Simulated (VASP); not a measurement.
# CdAg (Pm-3m) in VASP: single point with PBEsol

Aim: the single point of CdAg with PBEsol.

All numbers are computed with VASP 6.6.1; they aren't measurements. Logs are shortened: lines on timing, memory, paths and dates and some standing lists are left out, and cuts for length are marked.

### 1 The cell of the first run

Symmetry: Pm-3m, No. 221, cubic system. Conventional cell: a = 3.330 Å, b = 3.330 Å, c = 3.330 Å, α = 90.00°, β = 90.00°, γ = 90.00°. Within 3.8 Å of Cd (site symmetry m-3m) lie 8 Ag at 2.88 Å and 6 Cd at 3.33 Å. Ag (site symmetry m-3m) has 8 Cd at 2.88 Å and 6 Ag at 3.33 Å within 3.8 Å.

### 2 Single point, PBEsol

The input, INCAR:

```
ALGO = Normal
EDIFF = 1E-6
ENCUT = 500
GGA = PS
GGA_COMPAT = F
ISIF = 2
ISMEAR = 0
LASPH = T
LCHARG = F
LREAL = F
LWAVE = F
NBANDS = 18
NELM = 120
PREC = Accurate
SIGMA = 0.15
```

The input, KPOINTS:

```
k-points
0
Gamma
  16 16 16
```

The input, POSCAR:

```
CdAg
1.0
    3.3300000000      0.0000000000      0.0000000000
    0.0000000000      3.3300000000      0.0000000000
    0.0000000000      0.0000000000      3.3300000000
Cd Ag
1 1
Direct
    0.5000000000      0.5000000000      0.5000000000
    0.0000000000      0.0000000000      0.0000000000
```

Potentials or basis: VASP PAW PBE potentials, release 64 (Cd, Ag).

Run with:

```console
$ cat potpaw_PBE.64/Cd/POTCAR potpaw_PBE.64/Ag/POTCAR > POTCAR
$ mpirun -np 1 vasp_std > vasp.out
```

OUTCAR:

```text
EDIFF = 1E-6
   ENCUT = 500
   GGA = PS
   ISIF = 2
   ISMEAR = 0
   LASPH = T
   LREAL = F
   NELM = 120
   PREC = Accurate

 ion  position               nearest neighbor table
   1  0.500  0.500  0.500-   2 2.88   2 2.88   2 2.88   2 2.88   2 2.88   2 2.88   2 2.88   2 2.88

   2  0.000  0.000  0.000-   1 2.88   1 2.88   1 2.88   1 2.88   1 2.88   1 2.88   1 2.88   1 2.88

  LATTYP: Found a simple cubic cell.
 ALAT       =     3.3300000000

  Lattice vectors:

 A1 = (   3.3300000000,   0.0000000000,   0.0000000000)
 A2 = (   0.0000000000,   3.3300000000,   0.0000000000)
 A3 = (   0.0000000000,   0.0000000000,   3.3300000000)

Analysis of symmetry for initial positions (statically):
=====================================================================
 Subroutine PRICEL returns:
 Original cell was already a primitive cell.

 Routine SETGRP: Setting up the symmetry group for a
 simple cubic supercell.

 Subroutine GETGRP returns: Found 48 space group operations
 (whereof 48 operations were pure point group operations)
 out of a pool of 48 trial point group operations.

The static configuration has the point symmetry O_h .

Analysis of symmetry for dynamics (positions and initial velocities):
=====================================================================
 Subroutine PRICEL returns:
 Original cell was already a primitive cell.

 Routine SETGRP: Setting up the symmetry group for a
 simple cubic supercell.

 Subroutine GETGRP returns: Found 48 space group operations
 (whereof 48 operations were pure point group operations)
 out of a pool of 48 trial point group operations.

The dynamic configuration has the point symmetry O_h .

 Subroutine INISYM returns: Found 48 space group operations
 (whereof 48 operations are pure point group operations),
 and found     1 'primitive' translations

----------------------------------------------------------------------------------------

                                     Primitive cell

  volume of cell :      36.9260

  direct lattice vectors                    reciprocal lattice vectors
     3.330000000  0.000000000  0.000000000     0.300300300  0.000000000  0.000000000
     0.000000000  3.330000000  0.000000000     0.000000000  0.300300300  0.000000000
     0.000000000  0.000000000  3.330000000     0.000000000  0.000000000  0.300300300

  length of vectors
     3.330000000  3.330000000  3.330000000     0.300300300  0.300300300  0.300300300

  position of ions in fractional coordinates (direct lattice)
     0.500000000  0.500000000  0.500000000
     0.000000000  0.000000000  0.000000000

  ion indices of the primitive-cell ions
   primitive index   ion index
                 1           1
                 2           2

----------------------------------------------------------------------------------------

 KPOINTS: k-points

Automatic generation of k-mesh.
 Grid dimensions read from file:
 generate k-points for:   16   16   16

 Generating k-lattice:

  Cartesian coordinates                     Fractional coordinates (reciprocal lattice)
     0.018768769  0.000000000  0.000000000     0.062500000  0.000000000  0.000000000
     0.000000000  0.018768769  0.000000000     0.000000000  0.062500000  0.000000000
     0.000000000  0.000000000  0.018768769     0.000000000  0.000000000  0.062500000

  Length of vectors
     0.018768769  0.018768769  0.018768769

  Shift w.r.t. Gamma in fractional coordinates (k-lattice)
     0.000000000  0.000000000  0.000000000

 Subroutine IBZKPT returns following result:
 ===========================================

 Found    165 irreducible k-points:

 Following reciprocal coordinates:
            Coordinates               Weight
  0.000000  0.000000  0.000000      1.000000
  0.062500  0.000000  0.000000      6.000000
  0.125000  0.000000  0.000000      6.000000
  0.187500  0.000000  0.000000      6.000000
  0.250000  0.000000  0.000000      6.000000
  0.312500  0.000000  0.000000      6.000000
[... 16 lines left out ...]
  0.437500  0.125000  0.000000     24.000000
  0.500000  0.125000  0.000000     12.000000
 [... further k-points ...]
   k-points           NKPTS =    165   k-points in BZ     NKDIM =    165   number of bands    NBANDS=     18
   number of dos      NEDOS =    301   number of ions     NIONS =      2
   total plane-waves  NPLWV =  13824
   dimension x,y,z NGX =    24 NGY =   24 NGZ =   24
   dimension x,y,z NGXF=    48 NGYF=   48 NGZF=   48
   ions per type =               1   1
   NGX,Y,Z   is equivalent  to a cutoff of  11.98, 11.98, 11.98 a.u.
   NGXF,Y,Z  is equivalent  to a cutoff of  23.96, 23.96, 23.96 a.u.
 SYSTEM =  unknown system
   PREC   = accura    normal or accurate (medium, high low for compatibility)
   ISTART =      0    job   : 0-new  1-cont  2-samecut
   ICHARG =      2    charge: 1-file 2-atom 10-const
   ISPIN  =      1    spin polarized calculation?
   LNONCOLLINEAR =      F non collinear calculations
   LSORBIT =      F    spin-orbit coupling
   LASPH  =      T    aspherical Exc in radial PAW
   ENCUT  =  500.0 eV  36.75 Ry    6.06 a.u.   6.07  6.07  6.07*2*pi/ulx,y,z
   NELM   =    120;   NELMIN=  2; NELMDL= -5     # of ELM steps
   EDIFF  = 0.1E-05   stopping-criterion for ELM
   LREAL  =      F    real-space projection
   EDIFFG = 0.1E-04   stopping-criterion for IOM
   NSW    =      0    number of steps for IOM
   IBRION =     -1    ionic relax: 0-MD 1-quasi-New 2-CG
   NFREE  =      0    steps in history (QN), initial steepest desc. (CG)
   ISIF   =      2    stress and relaxation
   ISYM   =      2    0-nonsym 1-usesym 2-fastsym
   POTIM  = 0.5000    time-step for ionic-motion
   TEBEG  =    0.0;   TEEND  =   0.0 temperature during run
   PSTRESS=    0.0 pullay stress
   NELECT =      23.0000    total number of electrons
   NUPDOWN=      -1.0000    fix difference up-down
   EMIN   =  10.00;   EMAX   =-10.00  energy-range for DOS
   EFERMI =   0.00;   METHOD = LEGACY
   ISMEAR =     0;   SIGMA  =   0.15  broadening in eV -4-tet -1-fermi 0-gaus
   EFERMI_NEDOS =   21; number of points for ismear=-14 and -15
   IALGO  =     38    algorithm
   IMIX   =      4    mixing-type and parameters
     AMIX     =   0.40;   BMIX     =  1.00
     AMIX_MAG =   1.60;   BMIX_MAG =  1.00
  volume/ion in A,a.u.               =      18.46       124.59
  Fermi-wavevector in a.u.,A,eV,Ry     =   1.398105  2.642036 26.595286  1.954698
  Thomas-Fermi vector in A             =   2.521296
   LORBIT       =      0    0 simple, 1 ext, 2 COOP (PROOUT), +10 PAW based schemes
   GGA     = PS    functional components
   LHFCALC =     F    Hartree Fock is set to
   AEXX    =    0.0000 exact exchange contribution
   IVDW    =     0    specifies the selected vdW correction
   LEPSILON=     F    determine dielectric tensor
   LRPA    =     F    only Hartree local field effects (RPA)
 non-spin polarized calculation
 Gauss-broadening in eV      SIGMA  =   0.15
  energy-cutoff  :      500.00
  volume of cell :       36.93
 maximum number of plane-waves:       968
   NGX = 13   NGY = 13   NGZ = 13

 number of electron      23.0000011 magnetization

 Free energy of the ion-electron system (eV)
  ---------------------------------------------------
  ext. energy  EPLUGINS =         0.00000000
  ---------------------------------------------------
  free energy    TOTEN  =        -4.65301171 eV

  energy without entropy =       -4.64596719  energy(sigma->0) =       -4.64948945

 E-fermi :   5.6390     XC(G=0): -12.0248

 val. band max:        5.6280331046   @ k =   0.3750   0.2500   0.1875
 cond. band min:       5.6463555407   @ k =   0.4375   0.4375   0.3125
 fundamental gap:      0.0183224361
 Fermi energy:         5.6389874646

 k-point     1 :       0.0000    0.0000    0.0000
  band No.  band energies     occupation
      1      -3.7180      2.00000
      2      -3.7180      2.00000
      3      -3.1736      2.00000
      4      -3.0045      2.00000
      5      -3.0045      2.00000
      6      -3.0045      2.00000
[... 10 lines left out ...]
     17      16.4655      0.00000
     18      22.5768      0.00000

 k-point     2 :       0.0625    0.0000    0.0000
  band No.  band energies     occupation
      1      -3.7096      2.00000
      2      -3.6972      2.00000
      3      -3.1129      2.00000
      4      -3.0095      2.00000
      5      -3.0095      2.00000
      6      -2.9998      2.00000
[... 10 lines left out ...]
     17      16.8394      0.00000
     18      22.3083      0.00000

 k-point     3 :       0.1250    0.0000    0.0000
  band No.  band energies     occupation
      1      -3.6856      2.00000
      2      -3.6398      2.00000
      3      -3.0238      2.00000
      4      -3.0238      2.00000
      5      -2.9864      2.00000
      6      -2.9294      2.00000
[... 10 lines left out ...]
     17      18.0395      0.00000
     18      21.6840      0.00000

 k-point     4 :       0.1875    0.0000    0.0000
  band No.  band energies     occupation
      1      -3.6490      2.00000
      2      -3.5576      2.00000
      3      -3.0450      2.00000
      4      -3.0450      2.00000
      5      -2.9661      2.00000
      6      -2.6232      2.00000
[... 10 lines left out ...]
     17      19.7210      0.00000
     18      20.9560      0.00000

 k-point     5 :       0.2500    0.0000    0.0000
  band No.  band energies     occupation
      1      -3.6048      2.00000
      2      -3.4635      2.00000
      3      -3.0699      2.00000
      4      -3.0699      2.00000
      5      -2.9418      2.00000
      6      -2.2016      2.00000
[... 10 lines left out ...]
     17      20.2541      0.00000
     18      20.9742      0.00000

 k-point     6 :       0.3125    0.0000    0.0000
  band No.  band energies     occupation
      1      -3.5595      2.00000
      2      -3.3708      2.00000
      3      -3.0946      2.00000
      4      -3.0946      2.00000
      5      -2.9171      2.00000
      6      -1.6833      2.00000
[... 307 lines left out ...]
 k-point    21 :       0.3125    0.1250    0.0000
  band No.  band energies     occupation
      1      -3.5202      2.00000
      2      -3.3081      2.00000
      3      -3.2004      2.00000
      4      -3.1236      2.00000
      5      -2.9558      2.00000
      6      -1.4212      2.00000
[... 10 lines left out ...]
     17      18.7250      0.00000
     18      19.6917      0.00000

 k-point    22 :       0.3750    0.1250    0.0000
  band No.  band energies     occupation
      1      -3.4857      2.00000
      2      -3.2438      2.00000
      3      -3.2146      2.00000
      4      -3.1440      2.00000
      5      -2.9524      2.00000
      6      -0.8706      2.00000
[... 10 lines left out ...]
     17      18.7086      0.00000
     18      18.7514      0.00000

 k-point    23 :       0.4375    0.1250    0.0000
  band No.  band energies     occupation
      1      -3.4623      2.00000
      2      -3.2501      2.00000
      3      -3.1752      2.00000
      4      -3.1575      2.00000
      5      -2.9504      2.00000
      6      -0.3638      2.00000
[... 10 lines left out ...]
     17      17.5198      0.00000
     18      18.2844      0.00000

 k-point    24 :       0.5000    0.1250    0.0000
  band No.  band energies     occupation
      1      -3.4539      2.00000
      2      -3.2556      2.00000
      3      -3.1622      2.00000
      4      -3.1583      2.00000
      5      -2.9498      2.00000
      6      -0.0933      2.00000
[... 10 lines left out ...]
     17      17.1128      0.00000
     18      18.0376      0.00000

 [... further k-points ...]
[... 5 lines left out ...]
  --------------------------------------------------------------------------------------
  -------------------------------------------------------------------------------------
  Total       -0.3259853     -0.3259853     -0.3259853      0.0000000      0.0000000     -0.0000000
  in kB      -14.1441183    -14.1441183    -14.1441183      0.0000000      0.0000000     -0.0000000
  external PRESSURE =     -14.1441183 kB  Pullay stress =       0.0000000 kB

 VOLUME and BASIS-vectors are now :
 -----------------------------------------------------------------------------
  energy-cutoff  :      500.00
  volume of cell :       36.93
      direct lattice vectors                 reciprocal lattice vectors
     3.330000000  0.000000000  0.000000000     0.300300300  0.000000000  0.000000000
     0.000000000  3.330000000  0.000000000     0.000000000  0.300300300  0.000000000
     0.000000000  0.000000000  3.330000000     0.000000000  0.000000000  0.300300300

 POSITION                                       TOTAL-FORCE (eV/Angst)
 -----------------------------------------------------------------------------------
      1.66500      1.66500      1.66500         0.000000      0.000000      0.000000
      0.00000      0.00000      0.00000         0.000000      0.000000      0.000000
 -----------------------------------------------------------------------------------
    total drift:                                0.000000      0.000000     -0.000000

  FREE ENERGIE OF THE ION-ELECTRON SYSTEM (eV)
  ---------------------------------------------------
  free  energy   TOTEN  =        -4.6530117140 eV

  energy  without entropy=       -4.6459671933  energy(sigma->0) =       -4.64948945
```

Run time: 29 s. Hardware: 1 thread of Intel Xeon 8481C, shared host; peak memory 0.23 GiB.

What came out:

- Free energy: -4.6530 eV
- Pressure: -1.4 GPa
- Band gap on the k mesh: zero (an odd number of electrons rules out a gap without spin polarisation)

Levels at points of the mesh, in eV from the Fermi level:
| k point | band 8 | band 9 | band 10 | band 11 | band 12 | band 13 | band 14 | band 15 | band 16 | band 17 |
| --- | --- | --- | --- | --- | --- | --- | --- | --- | --- | --- |
| (0.00, 0.00, 0.00) | -5.16 | -4.27 | -4.27 | -4.27 | 5.03 | 5.03 | 5.03 | 9.61 | 10.83 | 10.83 |
| (0.50, 0.00, 0.00) | -4.94 | -4.94 | -4.70 | -4.44 | -2.85 | 10.34 | 10.34 | 10.72 | 10.72 | 11.42 |
| (0.50, 0.50, 0.00) | -4.37 | -4.37 | -4.03 | -1.45 | -1.45 | 1.42 | 1.88 | 11.28 | 11.86 | 11.86 |
| (0.50, 0.50, 0.50) | -5.75 | -4.00 | -4.00 | 2.39 | 4.16 | 4.16 | 4.16 | 4.32 | 4.32 | 4.32 |

Caveat: the PAW data sets were made with another functional, which shifts forces and pressure a little.
